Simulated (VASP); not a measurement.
# SrFeO3: accuracy against cost in the smearing and precision settings, part 2 of 4

Aim: find what the smearing and precision settings change for SrFeO3, and what they cost. The series runs use PBEsol. The start is a computed cell from the Materials Project.

VASP 6.6.1; PBEsol, spin-polarised from a ferromagnetic start (one magnetic atom a cell); plane waves and PAW (Sr_sv, Fe, O).

Still holding for the runs below: The cell holds one magnetic atom, so no antiferromagnetic order fits into it. Experiment finds antiferromagnetic order in this phase (below 133 K, arxiv:1207.0921), so this ferromagnetic run describes another state. The k-mesh is coarse for a metal.

So far. Step 5 (Smearing: ISMEAR = -1, SIGMA = 0.2): Against the run before the energy at zero width moves by -0.56 meV an atom and the pressure by +0.24 GPa, after 16 cycles in 30 s. The entropy term T·S comes to 46.46 meV an atom in size.

### 6. Smearing: ISMEAR = -1, SIGMA = 0.5

File INCAR:

```
SYSTEM = SrFeO3
PREC = Accurate
ENCUT = 520
EDIFF = 1E-06
NELM = 100
ISMEAR = -1
SIGMA = 0.5
LREAL = .FALSE.
ALGO = Normal
GGA = PS
NBANDS = 28
ISPIN = 2
MAGMOM = 0 3 0 0 0
LASPH = .TRUE.
LMAXMIX = 4
LORBIT = 11
LWAVE = .FALSE.
LCHARG = .FALSE.
KPAR = 4
ISIF = 2
```

File POSCAR:

```
SrFeO3
1.0
    3.8288137933      0.0000000000      0.0000000000
    0.0000000000      3.8288137933      0.0000000000
    0.0000000000      0.0000000000      3.8288137933
Sr Fe O
1 1 3
Direct
    0.0000000000      0.0000000000      0.0000000000
    0.5000000000      0.5000000000      0.5000000000
    0.0000000000      0.5000000000      0.5000000000
    0.5000000000      0.0000000000      0.5000000000
    0.5000000000      0.5000000000      0.0000000000
```

File KPOINTS:

```
Automatic mesh
0
Gamma
6 6 6
0 0 0
```

Potentials, in the order of the species: Sr_sv, Fe and O (PBE family, release 64).

Run with:

```
mpirun -np 4 vasp_std
```

Log:

```text
[... set-up lines as in an earlier step ...]
 entering main loop
       N       E                     dE             d eps       ncg     rms          rms(c)
DAV:   1     0.314137445962E+03    0.31414E+03   -0.17917E+04  2240   0.139E+03
DAV:   2    -0.167248753208E+02   -0.33086E+03   -0.30519E+03  2388   0.353E+02
DAV:   3    -0.476357157230E+02   -0.30911E+02   -0.30112E+02  2832   0.119E+02
DAV:   4    -0.486603547926E+02   -0.10246E+01   -0.10185E+01  3432   0.199E+01
[...]
DAV:  16    -0.375949353813E+02   -0.11906E-04   -0.42421E-05  3056   0.142E-01    0.266E-02
DAV:  17    -0.375949336766E+02    0.17047E-05   -0.76579E-06  2640   0.557E-02    0.102E-02
DAV:  18    -0.375949337779E+02   -0.10130E-06   -0.51306E-07  1348   0.148E-02
   1 F= -.37594934E+02 E0= -.36467189E+02  d E =-.225549E+01  mag=     2.1512
```

Run time: 34 s. Hardware: 4 MPI ranks of AMD EPYC 7R43, shared host; peak memory 0.69 GiB; 1.8 min of CPU time.

OUTCAR, selected parts (step 6):

```text
  Total       -1.2498967     -1.2498967     -1.2498967     -0.0000000     -0.0000000     -0.0000000
  in kB      -35.6773002    -35.6773002    -35.6773002     -0.0000000     -0.0000000     -0.0000000
  external PRESSURE =     -35.6773002 kB  Pullay stress =       0.0000000 kB

  FREE ENERGIE OF THE ION-ELECTRON SYSTEM (eV)
  ---------------------------------------------------
  free  energy   TOTEN  =       -37.5949337779 eV

  energy  without entropy=      -35.3394441995  energy(sigma->0) =      -36.46718899

 magnetization (x)
# of ion       s       p       d       tot
------------------------------------------
    1        0.001   0.002   0.003   0.006
    2        0.009   0.007   1.825   1.840
    3        0.006   0.063   0.000   0.069
    4        0.006   0.063   0.000   0.069
    5        0.006   0.063   0.000   0.069
--------------------------------------------------
tot          0.027   0.199   1.828   2.054

[... 3 parts as in an earlier step ...]

[... 1 further part left out ...]
[key lines of the parts left out:]
E-fermi :   3.8180
```

Against the run before the energy at zero width moves by +39.82 meV an atom and the pressure by +1.24 GPa, after 18 cycles in 34 s. The entropy term T·S comes to 451.10 meV an atom in size.

### 7. Smearing: ISMEAR = 2, SIGMA = 0.01

INCAR: that of step 6 with these lines changed.

```diff
@@ -5,4 +5,4 @@
 NELM = 100
-ISMEAR = -1
-SIGMA = 0.5
+ISMEAR = 2
+SIGMA = 0.01
 LREAL = .FALSE.
```

POSCAR is that of step 6.

KPOINTS is that of step 6.

Run with:

```
mpirun -np 4 vasp_std
```

Log:

```text
[... set-up lines as in an earlier step ...]
 entering main loop
       N       E                     dE             d eps       ncg     rms          rms(c)
DAV:   1     0.314757655265E+03    0.31476E+03   -0.17917E+04  2240   0.139E+03
DAV:   2    -0.159026163026E+02   -0.33066E+03   -0.30542E+03  2388   0.353E+02
DAV:   3    -0.467677109989E+02   -0.30865E+02   -0.30139E+02  2832   0.119E+02
DAV:   4    -0.477857972418E+02   -0.10181E+01   -0.10128E+01  3432   0.199E+01
[...]
DAV:  16    -0.366557830931E+02    0.64827E-04   -0.92288E-05  2880   0.231E-01    0.382E-02
DAV:  17    -0.366557834241E+02   -0.33096E-06   -0.11710E-05  3120   0.291E-02    0.307E-02
DAV:  18    -0.366557843307E+02   -0.90660E-06   -0.68605E-07  1292   0.191E-02
   1 F= -.36655784E+02 E0= -.36655793E+02  d E =0.347295E-04  mag=     3.3897
```

Wall time 33 s (4 MPI ranks); peak memory 0.69 GiB.

Parts of OUTCAR (step 7):

```text
  Total       -1.6621905     -1.6621905     -1.6621905     -0.0000000     -0.0000000     -0.0000000
  in kB      -47.4458957    -47.4458957    -47.4458957     -0.0000000     -0.0000000     -0.0000000
  external PRESSURE =     -47.4458957 kB  Pullay stress =       0.0000000 kB

  FREE ENERGIE OF THE ION-ELECTRON SYSTEM (eV)
  ---------------------------------------------------
  free  energy   TOTEN  =       -36.6557843307 eV

  energy  without entropy=      -36.6558190601  energy(sigma->0) =      -36.65579301

 magnetization (x)
# of ion       s       p       d       tot
------------------------------------------
    1        0.002   0.005   0.005   0.012
    2        0.013   0.011   2.725   2.749
    3        0.010   0.138   0.000   0.148
    4        0.010   0.138   0.000   0.148
    5        0.010   0.138   0.000   0.148
--------------------------------------------------
tot          0.044   0.431   2.730   3.206

[... 3 parts as in an earlier step ...]

[... 1 further part left out ...]
[key lines of the parts left out:]
E-fermi :   3.6636
```

Against the first of the series the energy at zero width moves by -0.01 meV an atom and the pressure by +0.36 GPa, after 18 cycles in 33 s. The entropy term T·S comes to 0.01 meV an atom in size.

### 8. Smearing: ISMEAR = 2, SIGMA = 0.05

INCAR: that of step 7 with these lines changed.

```diff
@@ -6,3 +6,3 @@
 ISMEAR = 2
-SIGMA = 0.01
+SIGMA = 0.05
 LREAL = .FALSE.
```

POSCAR is that of step 7.

KPOINTS is that of step 7.

Run with:

```
mpirun -np 4 vasp_std
```

Log:

```text
[... set-up lines as in an earlier step ...]
 entering main loop
       N       E                     dE             d eps       ncg     rms          rms(c)
DAV:   1     0.314757418026E+03    0.31476E+03   -0.17917E+04  2240   0.139E+03
DAV:   2    -0.159029740703E+02   -0.33066E+03   -0.30542E+03  2388   0.353E+02
DAV:   3    -0.467677137817E+02   -0.30865E+02   -0.30140E+02  2832   0.119E+02
DAV:   4    -0.477855096625E+02   -0.10178E+01   -0.10124E+01  3432   0.199E+01
[...]
DAV:  17    -0.366558412211E+02   -0.12398E-04   -0.61203E-05  2760   0.129E-01    0.207E-02
DAV:  18    -0.366558432487E+02   -0.20276E-05   -0.93644E-06  2756   0.397E-02    0.157E-02
DAV:  19    -0.366558430905E+02    0.15827E-06   -0.43315E-07  1380   0.924E-03
   1 F= -.36655843E+02 E0= -.36655923E+02  d E =0.321623E-03  mag=     3.2693
```

Wall time 40 s (4 MPI ranks); peak memory 0.68 GiB.

OUTCAR, selected parts (step 8):

```text
  Total       -1.8561556     -1.8561556     -1.8561556     -0.0000000      0.0000000      0.0000000
  in kB      -52.9824742    -52.9824742    -52.9824742     -0.0000000      0.0000000      0.0000000
  external PRESSURE =     -52.9824742 kB  Pullay stress =       0.0000000 kB

  FREE ENERGIE OF THE ION-ELECTRON SYSTEM (eV)
  ---------------------------------------------------
  free  energy   TOTEN  =       -36.6558430905 eV

  energy  without entropy=      -36.6561647132  energy(sigma->0) =      -36.65592350

 magnetization (x)
# of ion       s       p       d       tot
------------------------------------------
    1        0.002   0.005   0.006   0.012
    2        0.013   0.009   2.658   2.680
    3        0.010   0.125   0.000   0.134
    4        0.010   0.125   0.000   0.134
    5        0.010   0.125   0.000   0.134
--------------------------------------------------
tot          0.043   0.387   2.664   3.095

[... 3 parts as in an earlier step ...]

[... 1 further part left out ...]
[key lines of the parts left out:]
E-fermi :   3.6530
```

Against the run before the energy at zero width moves by -0.03 meV an atom and the pressure by -0.55 GPa, after 19 cycles in 40 s. The entropy term T·S comes to 0.06 meV an atom in size.

### 9. Smearing: ISMEAR = 2, SIGMA = 0.1

INCAR: that of step 8 with these lines changed.

```diff
@@ -6,3 +6,3 @@
 ISMEAR = 2
-SIGMA = 0.05
+SIGMA = 0.1
 LREAL = .FALSE.
```

POSCAR is that of step 8.

KPOINTS is that of step 8.

Run with:

```
mpirun -np 4 vasp_std
```

Log:

```text
[... set-up lines as in an earlier step ...]
 entering main loop
       N       E                     dE             d eps       ncg     rms          rms(c)
DAV:   1     0.314757296849E+03    0.31476E+03   -0.17917E+04  2240   0.139E+03
DAV:   2    -0.159030068138E+02   -0.33066E+03   -0.30543E+03  2388   0.353E+02
DAV:   3    -0.467682949311E+02   -0.30865E+02   -0.30136E+02  2832   0.119E+02
DAV:   4    -0.477860356866E+02   -0.10177E+01   -0.10124E+01  3432   0.199E+01
[...]
DAV:  15    -0.366565859361E+02   -0.14471E-04   -0.24265E-05  2916   0.332E-02    0.464E-02
DAV:  16    -0.366565876590E+02   -0.17229E-05   -0.32872E-06  2412   0.344E-02    0.320E-02
DAV:  17    -0.366565884148E+02   -0.75584E-06   -0.41954E-06  2540   0.385E-02
   1 F= -.36656588E+02 E0= -.36655882E+02  d E =-.282382E-02  mag=     3.3977
```

Run time: 31 s. Hardware: 4 MPI ranks; peak memory 0.67 GiB; 97 s of CPU time.

From OUTCAR (step 9):

```text
  Total       -1.6646351     -1.6646351     -1.6646351      0.0000000      0.0000000     -0.0000000
  in kB      -47.5156725    -47.5156725    -47.5156725      0.0000000      0.0000000     -0.0000000
  external PRESSURE =     -47.5156725 kB  Pullay stress =       0.0000000 kB

  FREE ENERGIE OF THE ION-ELECTRON SYSTEM (eV)
  ---------------------------------------------------
  free  energy   TOTEN  =       -36.6565884148 eV

  energy  without entropy=      -36.6537645943  energy(sigma->0) =      -36.65588246

 magnetization (x)
# of ion       s       p       d       tot
------------------------------------------
    1        0.002   0.005   0.006   0.012
    2        0.013   0.011   2.731   2.755
    3        0.010   0.140   0.000   0.150
    4        0.010   0.140   0.000   0.150
    5        0.010   0.140   0.000   0.150
--------------------------------------------------
tot          0.044   0.435   2.737   3.216

[... 3 parts as in an earlier step ...]

[... 1 further part left out ...]
[key lines of the parts left out:]
E-fermi :   3.6574
```

Against the run before the energy at zero width moves by +0.01 meV an atom and the pressure by +0.55 GPa, after 17 cycles in 31 s. The entropy term T·S comes to 0.56 meV an atom in size.

### 10. Smearing: ISMEAR = 2, SIGMA = 0.2

INCAR: that of step 9 with these lines changed.

```diff
@@ -6,3 +6,3 @@
 ISMEAR = 2
-SIGMA = 0.1
+SIGMA = 0.2
 LREAL = .FALSE.
```

POSCAR is that of step 9.

KPOINTS is that of step 9.

Run with:

```
mpirun -np 4 vasp_std
```

Log:

```text
[... set-up lines as in an earlier step ...]
 entering main loop
       N       E                     dE             d eps       ncg     rms          rms(c)
DAV:   1     0.314756735921E+03    0.31476E+03   -0.17917E+04  2240   0.139E+03
DAV:   2    -0.159041458075E+02   -0.33066E+03   -0.30545E+03  2388   0.353E+02
DAV:   3    -0.467707575437E+02   -0.30867E+02   -0.30116E+02  2832   0.119E+02
DAV:   4    -0.477881678541E+02   -0.10174E+01   -0.10120E+01  3432   0.199E+01
[...]
DAV:  14    -0.366588423962E+02   -0.25277E-04   -0.19642E-04  3324   0.218E-01    0.514E-02
DAV:  15    -0.366588404384E+02    0.19579E-05   -0.25247E-05  3152   0.914E-02    0.241E-02
DAV:  16    -0.366588401446E+02    0.29378E-06   -0.35903E-06  2224   0.203E-02
   1 F= -.36658840E+02 E0= -.36657955E+02  d E =-.353875E-02  mag=     3.3842
```

It took 27 s on 4 MPI ranks; peak memory 0.71 GiB; 83 s of CPU time.

From OUTCAR (step 10):

```text
  Total       -1.7012212     -1.7012212     -1.7012212     -0.0000000      0.0000000     -0.0000000
  in kB      -48.5599962    -48.5599962    -48.5599962     -0.0000000      0.0000000     -0.0000000
  external PRESSURE =     -48.5599962 kB  Pullay stress =       0.0000000 kB

  FREE ENERGIE OF THE ION-ELECTRON SYSTEM (eV)
  ---------------------------------------------------
  free  energy   TOTEN  =       -36.6588401446 eV

  energy  without entropy=      -36.6553013949  energy(sigma->0) =      -36.65795546

 magnetization (x)
# of ion       s       p       d       tot
------------------------------------------
    1        0.002   0.005   0.006   0.012
    2        0.013   0.011   2.722   2.745
    3        0.010   0.139   0.000   0.149
    4        0.010   0.139   0.000   0.149
    5        0.010   0.139   0.000   0.149
--------------------------------------------------
tot          0.044   0.432   2.728   3.203

[... 3 parts as in an earlier step ...]

[... 1 further part left out ...]
[key lines of the parts left out:]
E-fermi :   3.6728
```

Against the run before the energy at zero width moves by -0.41 meV an atom and the pressure by -0.10 GPa, after 16 cycles in 27 s. The entropy term T·S comes to 0.71 meV an atom in size.

### 11. Smearing: ISMEAR = 2, SIGMA = 0.5

INCAR: that of step 10 with these lines changed.

```diff
@@ -6,3 +6,3 @@
 ISMEAR = 2
-SIGMA = 0.2
+SIGMA = 0.5
 LREAL = .FALSE.
```

POSCAR is that of step 10.

KPOINTS is that of step 10.

Run with:

```
mpirun -np 4 vasp_std
```

Log:

```text
[... set-up lines as in an earlier step ...]
 entering main loop
       N       E                     dE             d eps       ncg     rms          rms(c)
DAV:   1     0.314758825985E+03    0.31476E+03   -0.17917E+04  2240   0.139E+03
DAV:   2    -0.159045465316E+02   -0.33066E+03   -0.30545E+03  2388   0.353E+02
DAV:   3    -0.467800247557E+02   -0.30875E+02   -0.30107E+02  2832   0.119E+02
DAV:   4    -0.477965933171E+02   -0.10166E+01   -0.10112E+01  3432   0.198E+01
[...]
DAV:  14    -0.366759002771E+02   -0.32383E-04   -0.90635E-05  3260   0.749E-02    0.708E-02
DAV:  15    -0.366758901097E+02    0.10167E-04   -0.13528E-05  3064   0.821E-02    0.375E-02
DAV:  16    -0.366758892787E+02    0.83101E-06   -0.85088E-06  3148   0.471E-02
   1 F= -.36675889E+02 E0= -.36667459E+02  d E =-.337221E-01  mag=     3.2956
```

Elapsed: 27 s, on 4 MPI ranks; peak memory 0.68 GiB; 85 s of CPU time.

OUTCAR, selected parts (step 11):

```text
  Total       -1.8005706     -1.8005706     -1.8005706      0.0000000      0.0000000     -0.0000000
  in kB      -51.3958435    -51.3958435    -51.3958435      0.0000000      0.0000000     -0.0000000
  external PRESSURE =     -51.3958435 kB  Pullay stress =       0.0000000 kB

  FREE ENERGIE OF THE ION-ELECTRON SYSTEM (eV)
  ---------------------------------------------------
  free  energy   TOTEN  =       -36.6758892787 eV

  energy  without entropy=      -36.6421671803  energy(sigma->0) =      -36.66745875

 magnetization (x)
# of ion       s       p       d       tot
------------------------------------------
    1        0.002   0.005   0.006   0.012
    2        0.013   0.009   2.673   2.695
    3        0.010   0.128   0.000   0.138
    4        0.010   0.128   0.000   0.138
    5        0.010   0.128   0.000   0.138
--------------------------------------------------
tot          0.043   0.399   2.679   3.122

[... 3 parts as in an earlier step ...]

[... 1 further part left out ...]
[key lines of the parts left out:]
E-fermi :   3.6802
```

Against the run before the energy at zero width moves by -1.90 meV an atom and the pressure by -0.28 GPa, after 16 cycles in 27 s. The entropy term T·S comes to 6.74 meV an atom in size.

### 12. Smearing: ISMEAR = -5

INCAR: that of step 11 with these lines changed.

```diff
@@ -5,4 +5,4 @@
 NELM = 100
-ISMEAR = 2
-SIGMA = 0.5
+ISMEAR = -5
+SIGMA = 0.05
 LREAL = .FALSE.
```

POSCAR is that of step 11.

KPOINTS is that of step 11.

Run with:

```
mpirun -np 4 vasp_std
```

Log:

```text
[... set-up lines as in an earlier step ...]
 entering main loop
       N       E                     dE             d eps       ncg     rms          rms(c)
DAV:   1     0.314760633772E+03    0.31476E+03   -0.17917E+04  2240   0.139E+03
DAV:   2    -0.159085994457E+02   -0.33067E+03   -0.30572E+03  2388   0.353E+02
DAV:   3    -0.467738152103E+02   -0.30865E+02   -0.30132E+02  2832   0.119E+02
DAV:   4    -0.477903780222E+02   -0.10166E+01   -0.10108E+01  3432   0.198E+01
[...]
DAV:  16    -0.366773334967E+02   -0.25734E-04   -0.18159E-05  3240   0.739E-02    0.458E-02
DAV:  17    -0.366773422650E+02   -0.87684E-05   -0.21450E-06  1856   0.204E-02    0.320E-02
DAV:  18    -0.366773418496E+02    0.41547E-06   -0.30639E-06  2108   0.409E-02
   1 F= -.36677342E+02 E0= -.36677342E+02  d E =0.000000E+00  mag=     3.5024
 -----------------------------------------------------------------------------
|                                                                             |
|           W    W    AA    RRRRR   N    N  II  N    N   GGGG   !!!           |
|           W    W   A  A   R    R  NN   N  II  NN   N  G    G  !!!           |
|           W    W  A    A  R    R  N N  N  II  N N  N  G       !!!           |
|           W WW W  AAAAAA  RRRRR   N  N N  II  N  N N  G  GGG   !            |
|           WW  WW  A    A  R   R   N   NN  II  N   NN  G    G                |
|           W    W  A    A  R    R  N    N  II  N    N   GGGG   !!!           |
|                                                                             |
|     Tetrahedron method does not include variations of the Fermi             |
|     occupations, so forces and stress will be inaccurate. We suggest        |
|     using a different smearing scheme ISMEAR = 1 or 2 for metals in         |
|     relaxations.                                                            |
|                                                                             |
 -----------------------------------------------------------------------------
```

Elapsed: 30 s, on 4 MPI ranks; peak memory 0.69 GiB.

OUTCAR, selected parts (step 12):

```text
  Total       -1.5207017     -1.5207017     -1.5207017     -0.0000000     -0.0000000      0.0000000
  in kB      -43.4072096    -43.4072096    -43.4072096     -0.0000000     -0.0000000      0.0000000
  external PRESSURE =     -43.4072096 kB  Pullay stress =       0.0000000 kB

  FREE ENERGIE OF THE ION-ELECTRON SYSTEM (eV)
  ---------------------------------------------------
  free  energy   TOTEN  =       -36.6773418496 eV

  energy  without entropy=      -36.6773418496  energy(sigma->0) =      -36.67734185

 magnetization (x)
# of ion       s       p       d       tot
------------------------------------------
    1        0.001   0.005   0.006   0.012
    2        0.014   0.013   2.794   2.821
    3        0.011   0.150   0.000   0.160
    4        0.011   0.150   0.000   0.160
    5        0.011   0.150   0.000   0.160
--------------------------------------------------
tot          0.048   0.466   2.800   3.314

[... 3 parts as in an earlier step ...]

[... 1 further part left out ...]
[key lines of the parts left out:]
E-fermi :   3.6867
```

With tetrahedra the forces and stress of a metal are not exact derivatives of the energy.

Against the first of the series the energy at zero width moves by -4.32 meV an atom and the pressure by +0.76 GPa, after 18 cycles in 30 s.

### 13. The smearing series as a table

This step: convergence of PBEsol results with the smearing; plane waves and PAW (VASP 6.6.1).

Derived from the runs above.

One cell and one 6×6×6 mesh. Free energy against width, by row:

```csv
Fermi-Dirac width σ (eV),free energy less that at the narrowest width (meV/atom)
0.01,0
0.05,-2.45
0.1,-7.8
0.2,-25.2
0.5,-187.7
```

Differences are taken from the run with ISMEAR = -1, SIGMA = 0.01. Results of the series, by row:

```csv
setting,status,energy less the reference (meV/atom),pressure (GPa),moment (μB),SCF cycles,wall time (s)
"ISMEAR = -1, SIGMA = 0.01",converged,0,-5.103,3.307,20,34
"ISMEAR = -1, SIGMA = 0.05",converged,-0.5099,-4.961,3.353,16,32
"ISMEAR = -1, SIGMA = 0.1",converged,-1.561,-5.047,3.312,16,30
"ISMEAR = -1, SIGMA = 0.2",converged,-2.118,-4.812,3.266,16,30
"ISMEAR = -1, SIGMA = 0.5",converged,37.71,-3.568,2.151,18,34
"ISMEAR = 2, SIGMA = 0.01",converged,-0.01419,-4.745,3.39,18,33
"ISMEAR = 2, SIGMA = 0.05",converged,-0.04029,-5.298,3.269,19,40
"ISMEAR = 2, SIGMA = 0.1",converged,-0.03208,-4.752,3.398,17,31
"ISMEAR = 2, SIGMA = 0.2",converged,-0.4467,-4.856,3.384,16,27
"ISMEAR = 2, SIGMA = 0.5",converged,-2.347,-5.14,3.296,16,27
ISMEAR = -5,converged,-4.324,-4.341,3.502,18,30
```

(Continued in part 3 of 4.)

[Lines on the potential files, build, host, timing and source positions are cut from VASP's logs without a mark.]

[Logs are printed without paths, hosts, clocks, repeated set-up lines and the standing remarks that a program may print on its own settings, such as how far it seeks lower states.]

[Hosts, paths, dates, database ids (printed as entryN), source tags and the programs' standing remarks are cut or masked in the printed files.]

[A measured line is paired with the nearest computed mode of its activity, which favours agreement.]

[In band tables of VASP the shares of atoms and orbitals are scaled to a sum of 1 inside the atoms' spheres.]
